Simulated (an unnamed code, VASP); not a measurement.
# Cross-check of Cu2Se between VASP and the unnamed code

One calculation is typed for both programs; each brings its own data sets. How far apart do they land? The cell is taken from a series of runs on this material, whose earlier steps may have relaxed, scaled, displaced or heated it; both programs get it as it stands.

Program: the unnamed code. Level of theory: plane waves, with VASP 6.6.1 beside it; PBEsol. Results are calculated unless marked as measured.

## (1) Set-up

The structure is cubic, space group Fm-3m (No. 225). The conventional cell has a = 5.718 Å, b = 5.718 Å, c = 5.718 Å, α = 90.00°, β = 90.00°, γ = 90.00°. Nearest to Cu lie 4 Se at 2.48 Å. Se has 8 Cu at 2.48 Å nearest. Farther neighbours and most contacts between anions are not listed.

Coordinates:

```cif
data_structure
_symmetry_space_group_name_H-M 'Fm-3m'
_symmetry_Int_Tables_number 225
_cell_length_a 5.7183
_cell_length_b 5.7183
_cell_length_c 5.7183
_cell_angle_alpha 90.000
_cell_angle_beta 90.000
_cell_angle_gamma 90.000
_cell_volume 186.98
loop_
_atom_site_label
_atom_site_type_symbol
_atom_site_symmetry_multiplicity
_atom_site_Wyckoff_symbol
_atom_site_fract_x
_atom_site_fract_y
_atom_site_fract_z
_atom_site_occupancy
Cu1 Cu 8 c 0.25000 0.25000 0.75000 1
Se1 Se 4 a 0.00000 0.00000 0.00000 1
```

## (2) the unnamed code: zone-centre phonons, PBEsol

The unnamed code runs on its PAW soft_1 files.

Second derivatives magnify differences that forces hide, and they need a tight electronic threshold.

input.yaml

```yaml
crystal:
  lattice:
    - [0.0, 2.8591522412, 2.8591522412]
    - [2.8591522412, 0.0, 2.8591522412]
    - [2.8591522412, 2.8591522412, 0.0]
  atoms:
    - { symbol: Cu, position: [0.75, 0.75, 0.75] }
    - { symbol: Cu, position: [0.25, 0.25, 0.25] }
    - { symbol: Se, position: [0.0, 0.0, 0.0] }
kpoints:
  mp_grid: { grid: [12, 12, 12] }
hamiltonian:
  xc: pbesol
  pseudopotentials: { kind: paw, paw: { folder: soft_1 }, xc_functional: pbe }
scf:
  occupations: { method: methfessel_paxton, width: 0.2 }
output:
  eigenvalues: true
phonons:
  method: dfpt
```

On the command line:

```bash
$ dft run input.yaml --threads 4 --pin off --max-ram 10240MiB --backend cpu --events-out ev --progress --plain --runs-dir out
```

Numbers of over 12 decimals in the logs are rounded to 6 here.

The program printed:

```text
zone centre: on kpoints.mp_grid the ground state, and the responses unless they are solved on pairs of k-points, stand on 163 of the mesh's 1728 k-points, reduced under 8 symmetry operations, with k and −k counted as one. Each operation leaves every solved displacement unchanged or reverses it
Engine: dft, aarch64-unknown-linux-gnu
Pseudopotentials: kind: paw
Pseudopotential: Cu, paw, valence charge 19, recommended cutoff 420 eV (normal), soft_1/Cu.paw
Pseudopotential: Se, paw, valence charge 16, recommended cutoff 420 eV (normal), soft_1/Se.paw
Functional definition: PBEsol
  exchange = pbesol_x
  correlation = pbesol_c
Crystal: 3 atoms, lattice volume = 46.746 Å³
Basis set: ecut = 420 eV, 941 PW (Γ), exchange–correlation on 60×60×60 points (8 copies of the dense FFT grid, shifted against one another)
Bands: 33, of which v1, the nominal top of the filled ones, is band 27 counted from 1 (26 counted from 0)
Symmetry: 48 space group operations
k-points: 163 of 1728 (irreducible under 8 space group operations, time reversal used)
Non-local potential: Cu, projectors of the file, l = 0: 3, l = 1: 2, l = 2: 3, l = 3: 1
Non-local potential: Se, projectors of the file, l = 0: 2, l = 1: 2, l = 2: 3, l = 3: 1
PAW form: soft (Blöchl's): semilocal exchange-correlation on the pseudo side does not see the compensation charge
PAW frozen core: Cu, regenerated for the run's functional, and the local potential with it (the file was generated under x = pbe(κ = 0.804, μ = 0.219515), c = pbe(β = 0.066725))
PAW frozen core: Se, regenerated for the run's functional, and the local potential with it (the file was generated under x = pbe(κ = 0.804, μ = 0.219515), c = pbe(β = 0.066725))
PAW one-centre angular grid: Cu, 590 points (default); XC on 64 Gauss nodes
PAW one-centre angular grid: Se, 590 points (default); XC on 64 Gauss nodes
Initial density: superposition of atomic densities (chi_scale 0.1, normalization cell, long waves kept (reshape's long-wave potential 0.00 eV rms))
Initial wavefunctions: pseudopotential atomic-orbital guess
Functional: x = pbesol(κ = 0.804, μ = 0.123457), c = pbesol(β = 0.046)
SCF iter   1: F=—  HF=-18601.944209 eV  |F-HF|=—  |Δ(HF+E_count)|=         —  Δρ=4.43e-2  dr2=9.05e-1  ethr=3.10e-3  ⟨swp⟩=4.1  Hψ=18131  notcnv=0
preconditioner: auto → Kerker (q_TF=auto, 2.795 Å⁻¹)  [metal: Δε(μ)=0.015 eV  Ē_g=9.757 eV  σ=0.200 eV  W_gap=0.06  n_scr=14 (ndim 8)  ℏωp=28.7 eV  f_vac=0.060  D(μ)=0.36/eV (n_scr^D=0)]
SCF iter   2: F=—  HF=-18601.790418 eV  |F-HF|=—  |Δ(HF+E_count)|=   1.54e-1  S|Δr|=    0.00e0  Δρ=2.38e-2  dr2=2.89e-1  ethr=1.68e-3  ⟨swp⟩=3.0  Hψ=10503  notcnv=0  defer=212
SCF iter   3: F=—  HF=-18601.819802 eV  |F-HF|=—  |Δ(HF+E_count)|=   2.94e-2  S|Δr|=    0.00e0  Δρ=4.70e-2  dr2=5.84e-1  ethr=5.35e-4  ⟨swp⟩=2.0  Hψ=9982  notcnv=0  defer=212
SCF iter   4: F=—  HF=-18601.671667 eV  |F-HF|=—  |Δ(HF+E_count)|=   1.48e-1  S|Δr|=    0.00e0  Δρ=5.56e-3  dr2=4.54e-3  ethr=5.35e-4  ⟨swp⟩=2.6  Hψ=11362  notcnv=0  defer=210
SCF iter   5: F=—  HF=-18601.672703 eV  |F-HF|=—  |Δ(HF+E_count)|=   1.04e-3  S|Δr|=    0.00e0  Δρ=1.64e-3  dr2=4.29e-4  ethr=8.40e-6  ⟨swp⟩=2.0  Hψ=9572  notcnv=0  defer=210
SCF iter   6: F=—  HF=-18601.675117 eV  |F-HF|=—  |Δ(HF+E_count)|=   2.41e-3  S|Δr|=    0.00e0  Δρ=1.35e-3  dr2=3.66e-4  ethr=7.94e-7  ⟨swp⟩=2.0  Hψ=9577  notcnv=0  defer=210
SCF iter   7: F=—  HF=-18601.675336 eV  |F-HF|=—  |Δ(HF+E_count)|=   2.20e-4  S|Δr|=    0.00e0  Δρ=1.13e-4  dr2=3.56e-6  ethr=6.78e-7  ⟨swp⟩=2.0  Hψ=8268  notcnv=0  defer=210
SCF iter   8: F=—  HF=-18601.675340 eV  |F-HF|=—  |Δ(HF+E_count)|=   3.37e-6  S|Δr|=    0.00e0  Δρ=5.81e-5  dr2=8.81e-7  ethr=6.59e-9  ⟨swp⟩=2.0  Hψ=9274  notcnv=0  defer=210
SCF iter   9: F=—  HF=-18601.675340 eV  |F-HF|=—  |Δ(HF+E_count)|=   6.25e-8  S|Δr|=    0.00e0  Δρ=1.66e-5  dr2=1.22e-7  ethr=1.63e-9  ⟨swp⟩=2.0  Hψ=6044  notcnv=0  defer=210
SCF iter  10: F=—  HF=-18601.675340 eV  |F-HF|=—  |Δ(HF+E_count)|=   1.85e-8  S|Δr|=    0.00e0  Δρ=2.84e-6  dr2=4.66e-9  ethr=2.27e-10  ⟨swp⟩=2.1  Hψ=5994  notcnv=0  defer=210
SCF iter  11: F=—  HF=-18601.675340 eV  |F-HF|=—  |Δ(HF+E_count)|=   1.26e-9  S|Δr|=    0.00e0  Δρ=1.21e-6  dr2=8.69e-10  ethr=8.63e-12  ⟨swp⟩=2.0  Hψ=5882  notcnv=0  defer=210
SCF iter  12: F=—  HF=-18601.675340 eV  |F-HF|=—  |Δ(HF+E_count)|=  5.57e-10  S|Δr|=    0.00e0  Δρ=2.04e-7  dr2=1.43e-11  ethr=1.61e-12  ⟨swp⟩=2.0  Hψ=7625  notcnv=0  defer=210
SCF iter  13: F=-18601.675340 eV  HF=-18601.675340 eV  |F-HF|=3.64e-12  |Δ(HF+E_count)|=  1.46e-11  S|Δr|=    0.00e0  Δρ=8.84e-8  dr2=2.61e-12  ethr=1.00e-12  ⟨swp⟩=9.9  Hψ=27831  notcnv=0
SCF 1 converged in 13 iterations: F = -18601.675340 eV  dr2 = 2.61e-12
  greatest PAW one-centre occupation: 1.000 electrons in one spin orbital (limit 2), on the Cu atom at site 1 (counted from 0), in its partial waves of l = 0
DFPT response loops at Γ: preconditioner auto → Kerker (q_TF=auto, 2.795 Å⁻¹) (partly filled bands, converged f_vac=0.071); β = 1.00, the filter's whole step (`scf.mixing.beta` (0.50) is not read by the response loops under this deck's `scf.mixing.preconditioner`; to damp them name `kerker` or `kerker_dos`, under which they read `scf.mixing.beta`, and type it under 1.00, their step now; both keys bind the ground state too); Broyden in place of MSR1
SCF converged after 13 iterations
Stability not checked: this state was not tested for a lower state beside it, because cold or Methfessel-Paxton smearing, or corrected tetrahedra, fill the levels in a way that the test cannot read (fill_not_monotonic; see scf.lower_state_search)
Free energy (F): -18601.675340 eV
Harris-Foulkes:  -18601.675340 eV  (|F-HF|=3.64e-12)
Internal energy: -18601.675267 eV  (E = F + TS)
E sigma→0 (E₀):  -18601.675322 eV
Entropy (-TS):   -0.000072 eV (-0.024 meV/atom)
Fermi energy:    13.348884 eV
Step filling:    the computed levels leave a gap of 0.0000 eV = 0.0 smearing widths at the electron count; against every level under it full and every level over it empty, smearing changes F+E_penalty+E_count by +0.158 meV and its σ→0 estimate by +0.176 meV
--- Per-component energies (eV) ---
  E_band       = -1179.769432
  E_kinetic    = 634.243524
  E_local      = -12586.500969  (includes V_loc(G=0)·N_el)
  E_nonlocal   = 1449.924594
  E_hartree    = 5639.826734
  E_xc         = -220.199968
  E_vxc        = -266.186520  (∫ρ·V_xc dr)
  E_paw        = -5656.235816  (= ΣΔE_a)
  E_vpaw       = -1690.904837  (= ΣTr[D̂ρ^β])
  E_aug_tail   = 0.001138  (compensation charges beyond the density's cutoff)
  E_ewald      = -7864.155362
  E_core_change = 1.420857  (= ΣΔE_core)
  E_smearing   = -0.000072  (= −TS)
  E_closure    = -0.000000  (closes the sum)
  Σ components = -18601.675340   (vs F -18601.675340, Δ=0.00e0)
--- Band table (eV; the first three rows and the last of 163) ---
  k-point 0: bands = [... 23 lower, 11.1704, 12.1565, 13.3780, 13.3780, 13.3780, 16.3016, 16.3016, 16.3016, ... 2 higher]
  k-point 1: bands = [... 23 lower, 11.1257, 12.0557, 13.2851, 13.2851, 13.4155, 16.2733, 16.4984, 16.4984, ... 2 higher]
  k-point 2: bands = [... 23 lower, 11.0020, 11.7412, 13.0900, 13.0900, 13.4707, 16.5061, 16.9465, 16.9465, ... 2 higher]
  k-point 162: bands = [... 23 lower, 10.6082, 10.6510, 11.3749, 11.3749, 17.3268, 17.5409, 17.5409, 17.6310, ... 2 higher]
--- Phonons (Γ-DFPT): 2 representative perturbations + reference, on 163 of 1728 k-points (Σ response iterations 6) ---
  k mesh reduced under 8 symmetry operations, with k and −k counted as one. Each operation leaves every solved displacement unchanged or reverses it
  ASR residual: 6.295e-5 → 0.000e0 eV/Å²; symmetrization residual: 1.805e-6 eV/Å²
  ASR residual per site (eV/Å²): 6.30e-5 6.30e-5 2.37e-5
  Γ frequencies (cm⁻¹): 0.00 0.00 0.00 96.39 96.39 96.39 106.30 106.30 106.30
  non-analytic LO–TO correction: not included (Born effective charges unavailable; polar crystals: no LO–TO splitting at Γ)
```

Run time: 25 s. Hardware: 4 threads of Arm Neoverse V1, shared host; peak memory 1 GiB.

(Part 1 of 2 ends here.)

[Lines on the potential files, build, host, timing and source positions are cut from VASP's logs without a mark.]

[Logs are printed without paths, hosts, clocks, repeated set-up lines and the standing remarks that a program may print on its own settings, such as how far it seeks lower states.]

[Hosts, paths, dates, database ids (printed as entryN), source tags and the programs' standing remarks are cut or masked in the printed files.]

[VASP runs that did not converge can be left out without a line of their own.]
